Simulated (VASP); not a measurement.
# BeNi (Pm-3m) in VASP: further runs

Runs on BeNi. Level: PBEsol. Tasks: single point, relaxation of cell and atoms.

Program: VASP 6.6.1. These are calculated values, not measurements. Logs are shortened: lines on timing, memory, paths and dates and some standing lists are left out, and cuts for length are marked.

## (1) The cell of the first run

The structure is cubic, space group Pm-3m (No. 221). The conventional cell has a = 2.583 Å, b = 2.583 Å, c = 2.583 Å, α = 90.00°, β = 90.00°, γ = 90.00°. Be (site symmetry m-3m) has 8 Ni at 2.24 Å and 6 Be at 2.58 Å within 3.0 Å. Within 3.0 Å of Ni (site symmetry m-3m) lie 8 Be at 2.24 Å and 6 Ni at 2.58 Å.

## (2) Single point, PBEsol

Contents of INCAR:

```
PREC = Accurate
ENCUT = 600
EDIFF = 1E-6
ISMEAR = -1
SIGMA = 0.08
LREAL = F
LASPH = T
NELM = 120
ALGO = Normal
ISIF = 2
LWAVE = F
LCHARG = F
GGA = PS
NBANDS = 13
GGA_COMPAT = F
```

Contents of KPOINTS:

```
regular mesh
0
Gamma
  12 12 12
```

Contents of POSCAR:

```
BeNi
1.0
    2.5830532955      0.0000000000      0.0000000000
    0.0000000000      2.5830532955      0.0000000000
    0.0000000000      0.0000000000      2.5830532955
Be Ni
1 1
Direct
    0.0000000000      0.0000000000      0.0000000000
    0.5000000000      0.5000000000      0.5000000000
```

Potentials or basis: VASP PAW PBE potentials, release 64 (Be, Ni).

Command:

```bash
$ cat potpaw_PBE.64/Be/POTCAR potpaw_PBE.64/Ni/POTCAR > POTCAR
$ mpirun -np 1 vasp_std > vasp.out
```

OUTCAR:

```text
PREC = Accurate
   ENCUT = 600
   EDIFF = 1E-6
   ISMEAR = -1
   LREAL = F
   LASPH = T
   NELM = 120
   ISIF = 2
   GGA = PS

 ion  position               nearest neighbor table
   1  0.000  0.000  0.000-   2 2.24   2 2.24   2 2.24   2 2.24   2 2.24   2 2.24   2 2.24   2 2.24

   2  0.500  0.500  0.500-   1 2.24   1 2.24   1 2.24   1 2.24   1 2.24   1 2.24   1 2.24   1 2.24

  LATTYP: Found a simple cubic cell.
 ALAT       =     2.5830532955

  Lattice vectors:

 A1 = (   2.5830532955,   0.0000000000,   0.0000000000)
 A2 = (   0.0000000000,   2.5830532955,   0.0000000000)
 A3 = (   0.0000000000,   0.0000000000,   2.5830532955)

Analysis of symmetry for initial positions (statically):
=====================================================================
 Subroutine PRICEL returns:
 Original cell was already a primitive cell.

 Routine SETGRP: Setting up the symmetry group for a
 simple cubic supercell.

 Subroutine GETGRP returns: Found 48 space group operations
 (whereof 48 operations were pure point group operations)
 out of a pool of 48 trial point group operations.

The static configuration has the point symmetry O_h .

Analysis of symmetry for dynamics (positions and initial velocities):
=====================================================================
 Subroutine PRICEL returns:
 Original cell was already a primitive cell.

 Routine SETGRP: Setting up the symmetry group for a
 simple cubic supercell.

 Subroutine GETGRP returns: Found 48 space group operations
 (whereof 48 operations were pure point group operations)
 out of a pool of 48 trial point group operations.

The dynamic configuration has the point symmetry O_h .

 Subroutine INISYM returns: Found 48 space group operations
 (whereof 48 operations are pure point group operations),
 and found     1 'primitive' translations

----------------------------------------------------------------------------------------

                                     Primitive cell

  volume of cell :      17.2346

  direct lattice vectors                    reciprocal lattice vectors
     2.583053296  0.000000000  0.000000000     0.387138741  0.000000000  0.000000000
     0.000000000  2.583053296  0.000000000     0.000000000  0.387138741  0.000000000
     0.000000000  0.000000000  2.583053296     0.000000000  0.000000000  0.387138741

  length of vectors
     2.583053296  2.583053296  2.583053296     0.387138741  0.387138741  0.387138741

  position of ions in fractional coordinates (direct lattice)
     0.000000000  0.000000000  0.000000000
     0.500000000  0.500000000  0.500000000

  ion indices of the primitive-cell ions
   primitive index   ion index
                 1           1
                 2           2

----------------------------------------------------------------------------------------

 KPOINTS: regular mesh

Automatic generation of k-mesh.
 Grid dimensions read from file:
 generate k-points for:   12   12   12

 Generating k-lattice:

  Cartesian coordinates                     Fractional coordinates (reciprocal lattice)
     0.032261562  0.000000000  0.000000000     0.083333333  0.000000000  0.000000000
     0.000000000  0.032261562  0.000000000     0.000000000  0.083333333  0.000000000
     0.000000000  0.000000000  0.032261562     0.000000000  0.000000000  0.083333333

  Length of vectors
     0.032261562  0.032261562  0.032261562

  Shift w.r.t. Gamma in fractional coordinates (k-lattice)
     0.000000000  0.000000000  0.000000000

 Subroutine IBZKPT returns following result:
 ===========================================

 Found     84 irreducible k-points:

 Following reciprocal coordinates:
            Coordinates               Weight
  0.000000  0.000000  0.000000      1.000000
  0.083333  0.000000  0.000000      6.000000
  0.166667  0.000000  0.000000      6.000000
  0.250000  0.000000  0.000000      6.000000
  0.333333  0.000000  0.000000      6.000000
  0.416667  0.000000  0.000000      6.000000
[... 16 lines left out ...]
  0.333333  0.333333  0.000000     12.000000
  0.416667  0.333333  0.000000     24.000000
 [... further k-points ...]
   k-points           NKPTS =     84   k-points in BZ     NKDIM =     84   number of bands    NBANDS=     13
   number of dos      NEDOS =    301   number of ions     NIONS =      2
   total plane-waves  NPLWV =  13824
   dimension x,y,z NGX =    24 NGY =   24 NGZ =   24
   dimension x,y,z NGXF=    48 NGYF=   48 NGZF=   48
   ions per type =               1   1
   NGX,Y,Z   is equivalent  to a cutoff of  15.45, 15.45, 15.45 a.u.
   NGXF,Y,Z  is equivalent  to a cutoff of  30.89, 30.89, 30.89 a.u.
 SYSTEM =  unknown system
   PREC   = accura    normal or accurate (medium, high low for compatibility)
   ISTART =      0    job   : 0-new  1-cont  2-samecut
   ICHARG =      2    charge: 1-file 2-atom 10-const
   ISPIN  =      1    spin polarized calculation?
   LNONCOLLINEAR =      F non collinear calculations
   LSORBIT =      F    spin-orbit coupling
   LASPH  =      T    aspherical Exc in radial PAW
   ENCUT  =  600.0 eV  44.10 Ry    6.64 a.u.   5.16  5.16  5.16*2*pi/ulx,y,z
   NELM   =    120;   NELMIN=  2; NELMDL= -5     # of ELM steps
   EDIFF  = 0.1E-05   stopping-criterion for ELM
   LREAL  =      F    real-space projection
   EDIFFG = 0.1E-04   stopping-criterion for IOM
   NSW    =      0    number of steps for IOM
   IBRION =     -1    ionic relax: 0-MD 1-quasi-New 2-CG
   NFREE  =      0    steps in history (QN), initial steepest desc. (CG)
   ISIF   =      2    stress and relaxation
   ISYM   =      2    0-nonsym 1-usesym 2-fastsym
   POTIM  = 0.5000    time-step for ionic-motion
   TEBEG  =    0.0;   TEEND  =   0.0 temperature during run
   PSTRESS=    0.0 pullay stress
   NELECT =      12.0000    total number of electrons
   NUPDOWN=      -1.0000    fix difference up-down
   EMIN   =  10.00;   EMAX   =-10.00  energy-range for DOS
   EFERMI =   0.00;   METHOD = LEGACY
   ISMEAR =    -1;   SIGMA  =   0.08  broadening in eV -4-tet -1-fermi 0-gaus
   EFERMI_NEDOS =   21; number of points for ismear=-14 and -15
   IALGO  =     38    algorithm
   IMIX   =      4    mixing-type and parameters
     AMIX     =   0.40;   BMIX     =  1.00
     AMIX_MAG =   1.60;   BMIX_MAG =  1.00
  volume/ion in A,a.u.               =       8.62        58.15
  Fermi-wavevector in a.u.,A,eV,Ry     =   1.451004  2.742000 28.645869  2.105412
  Thomas-Fermi vector in A             =   2.568551
   LORBIT       =      0    0 simple, 1 ext, 2 COOP (PROOUT), +10 PAW based schemes
   GGA     = PS    functional components
   LHFCALC =     F    Hartree Fock is set to
   AEXX    =    0.0000 exact exchange contribution
   IVDW    =     0    specifies the selected vdW correction
   LEPSILON=     F    determine dielectric tensor
   LRPA    =     F    only Hartree local field effects (RPA)
 non-spin polarized calculation
  energy-cutoff  :      600.00
  volume of cell :       17.23
 maximum number of plane-waves:       592
 NGX is ok and might be reduce to    24
   NGX = 11   NGY = 11   NGZ = 11

 number of electron      12.0000003 magnetization

 Free energy of the ion-electron system (eV)
  ---------------------------------------------------
  ext. energy  EPLUGINS =         0.00000000
  ---------------------------------------------------
  free energy    TOTEN  =       -11.12449409 eV

  energy without entropy =      -11.10415787  energy(sigma->0) =      -11.11432598

 E-fermi :   9.2008     XC(G=0): -12.6584

 val. band max:        9.1963049265   @ k =   0.4167   0.4167   0.2500
 cond. band min:       9.2109991306   @ k =   0.5000   0.1667   0.0833
 fundamental gap:      0.0146942041
 Fermi energy:         9.2007947046

 k-point     1 :       0.0000    0.0000    0.0000
  band No.  band energies     occupation
      1      -1.2820      2.00000
      2       5.5327      2.00000
      3       5.5327      2.00000
      4       7.8748      2.00000
      5       7.8748      2.00000
      6       7.8748      2.00000
      7      16.2360      0.00000
      8      16.2360      0.00000
      9      16.2360      0.00000
     10      23.6048      0.00000
     11      23.6048      0.00000
     12      30.2189      0.00000
     13      37.7118      0.00000

 k-point     2 :       0.0833    0.0000    0.0000
  band No.  band energies     occupation
      1      -1.1401      2.00000
      2       5.5480      2.00000
      3       5.5606      2.00000
      4       7.7906      2.00000
      5       7.7906      2.00000
      6       7.8806      2.00000
      7      15.3843      0.00000
      8      16.4612      0.00000
      9      16.4612      0.00000
     10      23.6369      0.00000
     11      24.5396      0.00000
     12      30.2343      0.00000
     13      36.4415      0.00000

 k-point     3 :       0.1667    0.0000    0.0000
  band No.  band energies     occupation
      1      -0.7220      2.00000
      2       5.5703      2.00000
      3       5.6377      2.00000
      4       7.5733      2.00000
      5       7.5733      2.00000
      6       7.8963      2.00000
      7      13.6349      0.00000
      8      17.1001      0.00000
      9      17.1001      0.00000
     10      23.7324      0.00000
     11      26.3628      0.00000
     12      30.3536      0.00000
     13      33.8412      0.00000
[... 305 lines left out ...]
 k-point    23 :       0.3333    0.3333    0.0000
  band No.  band energies     occupation
      1       2.7970      2.00000
      2       5.3079      2.00000
      3       6.2989      2.00000
      4       6.7702      2.00000
      5       7.2343      2.00000
      6       7.3831      2.00000
      7      10.1496      0.00001
      8      14.9102      0.00000
      9      19.2487      0.00000
     10      20.6598      0.00000
     11      27.8795      0.00000
     12      29.9549      0.00000
     13      30.2152      0.00000

 k-point    24 :       0.4167    0.3333    0.0000
  band No.  band energies     occupation
      1       3.6305      2.00000
      2       5.0013      2.00000
      3       6.5094      2.00000
      4       6.9008      2.00000
      5       7.1599      2.00000
      6       7.3799      2.00000
      7       9.3980      0.15673
      8      15.2582      0.00000
      9      17.5422      0.00000
     10      21.0728      0.00000
     11      28.2754      0.00000
     12      29.3838      0.00000
     13      29.9972      0.00000

 [... further k-points ...]

------------------------ aborting loop because EDIFF is reached ----------------------------------------

  FORCE on cell =-STRESS in cart. coord.  units (eV):
  Direction    XX          YY          ZZ          XY          YZ          ZX
  --------------------------------------------------------------------------------------
  -------------------------------------------------------------------------------------
  Total        0.0283926      0.0283926      0.0283926      0.0000000     -0.0000000      0.0000000
  in kB        2.6394675      2.6394675      2.6394675      0.0000000     -0.0000000      0.0000000
  external PRESSURE =       2.6394675 kB  Pullay stress =       0.0000000 kB

 VOLUME and BASIS-vectors are now :
 -----------------------------------------------------------------------------
  energy-cutoff  :      600.00
  volume of cell :       17.23
      direct lattice vectors                 reciprocal lattice vectors
     2.583053296  0.000000000  0.000000000     0.387138741  0.000000000  0.000000000
     0.000000000  2.583053296  0.000000000     0.000000000  0.387138741  0.000000000
     0.000000000  0.000000000  2.583053296     0.000000000  0.000000000  0.387138741

 POSITION                                       TOTAL-FORCE (eV/Angst)
 -----------------------------------------------------------------------------------
      0.00000      0.00000      0.00000         0.000000      0.000000      0.000000
      1.29153      1.29153      1.29153         0.000000      0.000000      0.000000
 -----------------------------------------------------------------------------------
    total drift:                                0.000000     -0.000000     -0.000000

  FREE ENERGIE OF THE ION-ELECTRON SYSTEM (eV)
  ---------------------------------------------------
  free  energy   TOTEN  =       -11.1244940930 eV

  energy  without entropy=      -11.1041578744  energy(sigma->0) =      -11.11432598
```

Run time: 17 s. Hardware: 1 thread of Intel Xeon (Emerald Rapids), shared host; peak memory 0.15 GiB.

What came out:

* Free energy: -11.1245 eV
* Pressure: 0.3 GPa
* Band gap on the k mesh: zero (bands 6 and 7 overlap by 6.49 eV)

Caveat: the PAW data sets were made with another functional, which shifts forces and pressure a little.

(Continued in part 2 of 2.)
